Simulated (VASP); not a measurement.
TlPb, 8 atoms in the cell. The cell holds a slab with vacuum, 8 atoms: a = 3.486 Å, b = 6.152 Å, c = 23.559 Å, α = 90.00°, β = 90.00°, γ = 90.00°.  The cell isn't the ideal one: the (0 1 2) slab of TlPb, cut from the database cell, not relaxed.

* Program: VASP 6.6.1
* Task: work function
* Functional: PBE
* Potentials or basis: VASP PAW PBE potentials, release 64 (Tl_d, Pb_d)
* Cutoff: 520 eV
* k mesh: 8 × 5 × 1
* Occupations: gaussian, width 0.05 eV
* Spin: no spin polarisation
* Dipole correction: yes
* Further INCAR settings: ALGO = Fast; EDIFF = 1e-06

Potentials or basis: VASP PAW PBE potentials, release 64 (Tl_d, Pb_d).

Run with:

```sh
$ cat potpaw_PBE.64/Tl_d/POTCAR potpaw_PBE.64/Pb_d/POTCAR > POTCAR
$ mpirun -np 1 vasp_std > vasp.out
```

Hardware: 1 thread of Intel(R) Xeon(R) Platinum 8488C (Sapphire Rapids), with other jobs on the host.

Estimate the wall time of this run.

It took 9.6 min on 1 thread of Intel(R) Xeon(R) Platinum 8488C (Sapphire Rapids), on a shared host, peak memory 0.74 GiB. Counts: scf iterations 22, k points 15.
